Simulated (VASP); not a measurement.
# Zn27S26 (a cell with a defect) in VASP: single point with PBE

Aim: the single point of Zn27S26 (a cell with a defect) with PBE.

All numbers are computed with VASP 6.6.1; they aren't measurements. Logs are shortened: lines on timing, memory, paths and dates and some standing lists are left out, and cuts for length are marked.

**1. The cell of the first run**

The cell holds a defect, 53 atoms: a = 11.548 Å, b = 11.548 Å, c = 11.548 Å, α = 60.00°, β = 60.00°, γ = 60.00°.

**2. Single point, PBE**

The input, INCAR:

```
PREC     = Accurate       # precision mode
ENCUT    = 400            # plane-wave cutoff, eV
EDIFF    = 1E-6           # SCF threshold, eV
ISMEAR   = -1             # smearing method
SIGMA    = 0.01           # smearing width, eV
LREAL    = Auto         
LASPH    = True           # aspherical terms in the spheres
NELM     = 120            # most SCF steps
ALGO     = Normal         # electronic algorithm
ISIF     = 2              # what is computed and relaxed
LWAVE    = False          # write WAVECAR
LCHARG   = False          # write CHGCAR
GGA      = PE             # functional
NELECT   = 478.0        
NBANDS   = 272            # bands
GGA_COMPAT= False
```

The input, KPOINTS:

```
Automatic mesh
0
Gamma
  1 1 1
  0.25 0.25 0.25
```

The input, POSCAR:

```
Zn27S26
1.0
    0.0000000000      8.1654911300      8.1654911300
    8.1654911300      0.0000000000      8.1654911300
    8.1654911300      8.1654911300      0.0000000000
Zn S
27 26
Direct
   -0.0042953326      0.0042957000     -0.0017324739
    0.0027247596     -0.0024173684      0.3342972219
   -0.0027105534     -0.0039708573      0.6709593964
    0.0029320955      0.3363231870      0.0024599868
   -0.0007465564      0.3381534504      0.3311732212
   -0.0567927872      0.3587289427      0.6834745040
   -0.0033354393      0.6692108794     -0.0036812850
   -0.0099257349      0.6764902946      0.3226641800
   -0.0024390450      0.6580730925      0.6679424315
    0.3395209738     -0.0077728944      0.0082420639
    0.3373489060     -0.0026659144      0.3306450839
    0.3505049426     -0.0510625746      0.6831044099
    0.3372462790      0.3314669573      0.0067026587
    0.3482529042      0.3608930502      0.2818049721
    0.3606629354      0.3328567696      0.6924499592
    0.3311211729      0.6746098811     -0.0110810236
    0.3354844744      0.6573720324      0.3318082718
    0.3369737908      0.6639270576      0.6695000231
    0.6672696000      0.0011524108      0.0008647367
    0.6649379582      0.0045398372      0.3289911112
    0.6749921606     -0.0081573170      0.6726099401
    0.6664934066      0.3386371935      0.0021470846
    0.6724427120      0.3359270075      0.3343051822
    0.6716118373      0.3310081974      0.6710925788
    0.6666419586      0.6652800075     -0.0001396119
    0.6635755172      0.6692760929      0.3294038236
    0.6577138367      0.6734599808      0.6634177190
    0.2499555713      0.2489060324      0.2579596213
    0.2396046323      0.5441004625      0.5725579057
    0.2538645217      0.2432284193      0.9293670618
    0.2419154548      0.5970769452      0.2371254183
    0.2478102625      0.5822151325      0.9149665808
    0.2523002557      0.9085331650      0.2567641636
    0.2493025181      0.9131794256      0.5825667341
    0.2474077759      0.9253560967      0.9161312995
    0.5832971862      0.2553076070      0.2537702836
    0.5969585812      0.2426212910      0.5857124726
    0.5865055052      0.2514864651      0.9204491659
    0.5826553387      0.5827163271      0.2495465328
    0.5823699303      0.5818144217      0.5806180454
    0.5806170045      0.5885625155      0.9132202682
    0.5839232967      0.9183271870      0.2500273979
    0.5838190776      0.9240997730      0.5805561998
    0.5866689368      0.9145418054      0.9197140601
    0.9211559820      0.2479755311      0.2517319494
    0.9226283367      0.2475712076      0.5823878104
    0.9183178183      0.2550794517      0.9177554517
    0.9129161836      0.5855199551      0.2456081291
    0.9056287469      0.5941927341      0.5748362744
    0.9165285812      0.5831392043      0.9150362031
    0.9140194853      0.9243074152      0.2472927798
    0.9235783102      0.9087250702      0.5842279936
    0.9165461551      0.9181696950      0.9173454947
```

Potentials or basis: VASP PAW PBE potentials, release 64 (Zn, S).

Command:

```bash
cat potpaw_PBE.64/Zn/POTCAR potpaw_PBE.64/S/POTCAR > POTCAR
mpirun -np 1 vasp_std > vasp.out
```

OUTCAR:

```text
PREC = Accurate
   ENCUT = 400
   EDIFF = 1E-6
   ISMEAR = -1
   LREAL = Auto
   LASPH = True
   NELM = 120
   ISIF = 2
   GGA = PE
   NELECT = 478.0

 ion  position               nearest neighbor table
   1  0.996  0.004  0.998-  53 2.32  51 2.35  47 2.37  35 2.37
   2  0.003  0.998  0.334-  51 2.35  33 2.35  52 2.36  45 2.36
   3  0.997  0.996  0.671-  53 2.32  52 2.34  46 2.37  34 2.38
   4  0.003  0.336  0.002-  50 2.33  45 2.35  47 2.36  30 2.37
   5  0.999  0.338  0.331-  48 2.33  45 2.34  28 2.37  46 2.37
   6  0.943  0.359  0.683-  49 2.26  46 2.27  47 2.27
   7  0.997  0.669  0.996-  50 2.33  53 2.35  48 2.35  32 2.37
   8  0.990  0.676  0.323-  48 2.31  51 2.34  31 2.37  49 2.38
   9  0.998  0.658  0.668-  50 2.33  29 2.33  49 2.35  52 2.37
  10  0.340  0.992  0.008-  44 2.33  33 2.34  30 2.37  35 2.37
  11  0.337  0.997  0.331-  42 2.33  33 2.34  28 2.37  34 2.38
  12  0.351  0.949  0.683-  43 2.26  35 2.26  34 2.28
  13  0.337  0.331  0.007-  30 2.35  38 2.35  32 2.37  28 2.37
  14  0.348  0.361  0.282-  31 2.26  36 2.27  28 2.27
  15  0.361  0.333  0.692-  29 2.23  37 2.26  30 2.27
  16  0.331  0.675  0.989-  31 2.34  41 2.35  32 2.36  35 2.37
  17  0.335  0.657  0.332-  29 2.32  39 2.33  31 2.35  33 2.37
  18  0.337  0.664  0.670-  40 2.32  32 2.32  34 2.35
  19  0.667  0.001  0.001-  44 2.34  42 2.35  53 2.35  38 2.36
  20  0.665  0.005  0.329-  42 2.32  51 2.35  36 2.37  43 2.37
  21  0.675  0.992  0.673-  44 2.33  52 2.34  37 2.37  43 2.37
  22  0.666  0.339  0.002-  38 2.35  41 2.36  36 2.37  47 2.37
[... 29 lines left out ...]
  52  0.924  0.909  0.584-   3 2.34  21 2.34   2 2.36   9 2.37
  53  0.917  0.918  0.917-   1 2.32   3 2.32   7 2.35  19 2.35

  LATTYP: Found a face centered cubic cell.
 ALAT       =    16.3309822600

  Lattice vectors:

 A1 = (   0.0000000000,   8.1654911300,   8.1654911300)
 A2 = (   8.1654911300,   0.0000000000,   8.1654911300)
 A3 = (   8.1654911300,   8.1654911300,   0.0000000000)

Analysis of symmetry for initial positions (statically):
=====================================================================
 Subroutine PRICEL returns:
 Original cell was already a primitive cell.

 Routine SETGRP: Setting up the symmetry group for a
 face centered cubic supercell.

 Subroutine GETGRP returns: Found  1 space group operations
 (whereof  1 operations were pure point group operations)
 out of a pool of 48 trial point group operations.

The static configuration has the point symmetry C_1 .

Analysis of symmetry for dynamics (positions and initial velocities):
=====================================================================
 Subroutine PRICEL returns:
 Original cell was already a primitive cell.

 Routine SETGRP: Setting up the symmetry group for a
 face centered cubic supercell.

 Subroutine GETGRP returns: Found  1 space group operations
 (whereof  1 operations were pure point group operations)
 out of a pool of 48 trial point group operations.

The dynamic configuration has the point symmetry C_1 .

 Subroutine INISYM returns: Found  1 space group operations
 (whereof  1 operations are pure point group operations),
 and found     1 'primitive' translations

----------------------------------------------------------------------------------------

                                     Primitive cell

  volume of cell :    1088.8722

  direct lattice vectors                    reciprocal lattice vectors
     0.000000000  8.165491130  8.165491130    -0.061233304  0.061233304  0.061233304
     8.165491130  0.000000000  8.165491130     0.061233304 -0.061233304  0.061233304
     8.165491130  8.165491130  0.000000000     0.061233304  0.061233304 -0.061233304

  length of vectors
    11.547748299 11.547748299 11.547748299     0.106059194  0.106059194  0.106059194

  position of ions in fractional coordinates (direct lattice)
     0.995704667  0.004295700  0.998267526
     0.002724760  0.997582632  0.334297222
     0.997289447  0.996029143  0.670959396
     0.002932096  0.336323187  0.002459987
     0.999253444  0.338153450  0.331173221
     0.943207213  0.358728943  0.683474504
[... 45 lines left out ...]
     0.923578310  0.908725070  0.584227994
     0.916546155  0.918169695  0.917345495

  ion indices of the primitive-cell ions
   primitive index   ion index
                 1           1
                 2           2
                 3           3
                 4           4
                 5           5
                 6           6
[... 45 lines left out ...]
                52          52
                53          53

----------------------------------------------------------------------------------------

 KPOINTS: Automatic mesh

Automatic generation of k-mesh.
 Grid dimensions read from file:
 generate k-points for:    1    1    1

 Generating k-lattice:

  Cartesian coordinates                     Fractional coordinates (reciprocal lattice)
    -0.061233304  0.061233304  0.061233304     1.000000000  0.000000000  0.000000000
     0.061233304 -0.061233304  0.061233304     0.000000000  1.000000000  0.000000000
     0.061233304  0.061233304 -0.061233304     0.000000000  0.000000000  1.000000000

  Length of vectors
     0.106059194  0.106059194  0.106059194

  Shift w.r.t. Gamma in fractional coordinates (k-lattice)
     0.250000000  0.250000000  0.250000000

 Subroutine IBZKPT returns following result:
 ===========================================

 Found      4 irreducible k-points:

 Following reciprocal coordinates:
            Coordinates               Weight
  0.250000  0.250000  0.250000      2.000000
  0.250000  0.000000  0.000000      2.000000
  0.000000  0.000000 -0.250000      2.000000
  0.000000  0.250000  0.000000      2.000000
   k-points           NKPTS =      4   k-points in BZ     NKDIM =      4   number of bands    NBANDS=    272
   number of dos      NEDOS =    301   number of ions     NIONS =     53
   total plane-waves  NPLWV = 512000
   dimension x,y,z NGX =    80 NGY =   80 NGZ =   80
   dimension x,y,z NGXF=   160 NGYF=  160 NGZF=  160
   ions per type =              27  26
   NGX,Y,Z   is equivalent  to a cutoff of  11.52, 11.52, 11.52 a.u.
   NGXF,Y,Z  is equivalent  to a cutoff of  23.03, 23.03, 23.03 a.u.
 SYSTEM =  unknown system
   PREC   = accura    normal or accurate (medium, high low for compatibility)
   ISTART =      0    job   : 0-new  1-cont  2-samecut
   ICHARG =      2    charge: 1-file 2-atom 10-const
   ISPIN  =      1    spin polarized calculation?
   LNONCOLLINEAR =      F non collinear calculations
   LSORBIT =      F    spin-orbit coupling
   LASPH  =      T    aspherical Exc in radial PAW
   ENCUT  =  400.0 eV  29.40 Ry    5.42 a.u.  18.83 18.83 18.83*2*pi/ulx,y,z
   NELM   =    120;   NELMIN=  2; NELMDL= -5     # of ELM steps
   EDIFF  = 0.1E-05   stopping-criterion for ELM
   LREAL  =      T    real-space projection
   EDIFFG = 0.1E-04   stopping-criterion for IOM
   NSW    =      0    number of steps for IOM
   IBRION =     -1    ionic relax: 0-MD 1-quasi-New 2-CG
   NFREE  =      0    steps in history (QN), initial steepest desc. (CG)
   ISIF   =      2    stress and relaxation
   ISYM   =      2    0-nonsym 1-usesym 2-fastsym
   POTIM  = 0.5000    time-step for ionic-motion
   TEBEG  =    0.0;   TEEND  =   0.0 temperature during run
   PSTRESS=    0.0 pullay stress
   NELECT =     478.0000    total number of electrons
   NUPDOWN=      -1.0000    fix difference up-down
   EMIN   =  10.00;   EMAX   =-10.00  energy-range for DOS
   EFERMI =   0.00;   METHOD = LEGACY
   ISMEAR =    -1;   SIGMA  =   0.01  broadening in eV -4-tet -1-fermi 0-gaus
   EFERMI_NEDOS =   21; number of points for ismear=-14 and -15
   IALGO  =     38    algorithm
   IMIX   =      4    mixing-type and parameters
     AMIX     =   0.40;   BMIX     =  1.00
     AMIX_MAG =   1.60;   BMIX_MAG =  1.00
  volume/ion in A,a.u.               =      20.54       138.64
  Fermi-wavevector in a.u.,A,eV,Ry     =   1.244205  2.351206 21.062434  1.548045
  Thomas-Fermi vector in A             =   2.378482
   LORBIT       =      0    0 simple, 1 ext, 2 COOP (PROOUT), +10 PAW based schemes
   GGA     = PE    functional components
   LHFCALC =     F    Hartree Fock is set to
   AEXX    =    0.0000 exact exchange contribution
   IVDW    =     0    specifies the selected vdW correction
   LEPSILON=     F    determine dielectric tensor
   LRPA    =     F    only Hartree local field effects (RPA)
 non-spin polarized calculation
  energy-cutoff  :      400.00
  volume of cell :     1088.87
 maximum number of plane-waves:     19789
 NGX is ok and might be reduce to    80
   NGX = 37   NGY = 37   NGZ = 37

 number of electron     477.9999976 magnetization

 Free energy of the ion-electron system (eV)
  ---------------------------------------------------
  ext. energy  EPLUGINS =         0.00000000
  ---------------------------------------------------
  free energy    TOTEN  =      -180.72809809 eV

  energy without entropy =     -180.72809809  energy(sigma->0) =     -180.72809809

 E-fermi :   1.9552     XC(G=0):  -9.3398

 val. band max:        1.6807941564   @ k =   0.2500   0.0000   0.0000
 cond. band min:       3.9534960393   @ k =   0.2500   0.0000   0.0000
 fundamental gap:      2.2727018829
 Fermi energy:         1.9552234908

 k-point     1 :       0.2500    0.2500    0.2500
  band No.  band energies     occupation
      1     -11.1876      2.00000
      2     -10.8519      2.00000
      3     -10.7252      2.00000
      4     -10.7212      2.00000
      5     -10.6255      2.00000
      6     -10.6145      2.00000
[... 1005 lines left out ...]
    250       5.6001      0.00000
    251       5.6821      0.00000
 [bands above 251 left out]

------------------------ aborting loop because EDIFF is reached ----------------------------------------

  FORCE on cell =-STRESS in cart. coord.  units (eV):
  Direction    XX          YY          ZZ          XY          YZ          ZX
  --------------------------------------------------------------------------------------
  -------------------------------------------------------------------------------------
  Total       -7.5931235     -5.9854935     -7.4078829      0.4766883      0.6161723     -0.7208991
  in kB      -11.1725965     -8.8071139    -10.9000316      0.7014038      0.9066420     -1.0607380
  external PRESSURE =     -10.2932473 kB  Pullay stress =       0.0000000 kB

 VOLUME and BASIS-vectors are now :
 -----------------------------------------------------------------------------
  energy-cutoff  :      400.00
  volume of cell :     1088.87
      direct lattice vectors                 reciprocal lattice vectors
     0.000000000  8.165491130  8.165491130    -0.061233304  0.061233304  0.061233304
     8.165491130  0.000000000  8.165491130     0.061233304 -0.061233304  0.061233304
     8.165491130  8.165491130  0.000000000     0.061233304  0.061233304 -0.061233304

 POSITION                                       TOTAL-FORCE (eV/Angst)
 -----------------------------------------------------------------------------------
      8.18642     16.28176      8.16549         0.015187      0.038290      0.015014
     10.87545      2.75195      8.16800         0.042464      0.024077      0.025162
     13.61178     13.62207     16.27643         0.011347      0.030434      0.014833
      2.76633      0.04403      2.77019         0.049377      0.005552      0.019211
      5.46538     10.86359     10.92058         0.032860     -0.002156      0.017265
      8.51010     13.28266     10.63095         0.028381     -0.012221     -0.062604
[... 45 lines left out ...]
     12.19069     12.31198     14.96166        -0.007949     -0.048222     -0.035099
     14.98788     14.97463     14.98136        -0.036279     -0.024319     -0.034687
 -----------------------------------------------------------------------------------
    total drift:                                0.005632     -0.000598     -0.002201

  FREE ENERGIE OF THE ION-ELECTRON SYSTEM (eV)
  ---------------------------------------------------
  free  energy   TOTEN  =      -180.7280980892 eV

  energy  without entropy=     -180.7280980892  energy(sigma->0) =     -180.72809809
```

Wall time 28 min (1 thread of Intel Xeon 6975P-C (Granite Rapids), shared host); peak memory 1.2 GiB.

Results:

* Free energy: -180.7281 eV
* Largest force: 0.868 eV/Å

Forces in eV/Å, atoms in the order of the input:
```
Zn   0.015  0.038  0.015
Zn   0.042  0.024  0.025
Zn   0.011  0.030  0.015
Zn   0.049  0.006  0.019
Zn   0.033 -0.002  0.017
Zn   0.028 -0.012 -0.063
Zn   0.018  0.046  0.023
Zn   0.017  0.084  0.003
Zn   0.083  0.035  0.059
Zn   0.010  0.013  0.036
Zn   0.011  0.040  0.013
Zn  -0.044  0.032 -0.049
Zn   0.010 -0.012  0.016
Zn  -0.151 -0.067  0.050
Zn   0.063  0.018  0.038
Zn   0.022  0.059 -0.011
Zn   0.053  0.002  0.128
Zn  -0.194 -0.171 -0.195
Zn   0.023  0.020  0.026
Zn   0.013  0.040  0.014
Zn   0.031  0.020  0.013
Zn   0.009  0.011  0.023
Zn   0.039  0.009  0.032
Zn   0.013 -0.005  0.021
Zn   0.025  0.026  0.032
Zn   0.026  0.049  0.021
Zn   0.001  0.050  0.012
S   -0.067 -0.048 -0.061
S    0.583  0.340  0.547
S   -0.048 -0.056 -0.069
S    0.018  0.020 -0.031
S   -0.033 -0.033 -0.009
S   -0.026 -0.064  0.000
S   -0.061 -0.008 -0.064
S   -0.022 -0.047 -0.060
S   -0.078 -0.013 -0.044
S   -0.058 -0.055 -0.051
S   -0.042 -0.045 -0.038
S   -0.038 -0.026 -0.003
S   -0.004 -0.040 -0.044
S   -0.026 -0.030 -0.033
S   -0.038 -0.022 -0.031
S   -0.052 -0.049 -0.029
S   -0.034 -0.033 -0.031
S   -0.035 -0.026 -0.043
S   -0.033 -0.018 -0.039
S   -0.052 -0.011 -0.060
S   -0.013 -0.010 -0.013
S   -0.009  0.004  0.015
S   -0.007 -0.024 -0.038
S   -0.038 -0.021 -0.036
S   -0.008 -0.048 -0.035
S   -0.036 -0.024 -0.035
```

Caveat: the k points lie up to 0.67 Å⁻¹ apart; the cell carries a net charge on a neutralising background, which shifts energy and pressure; the cell is charged against a uniform background, so pressure and absolute levels hang on convention.
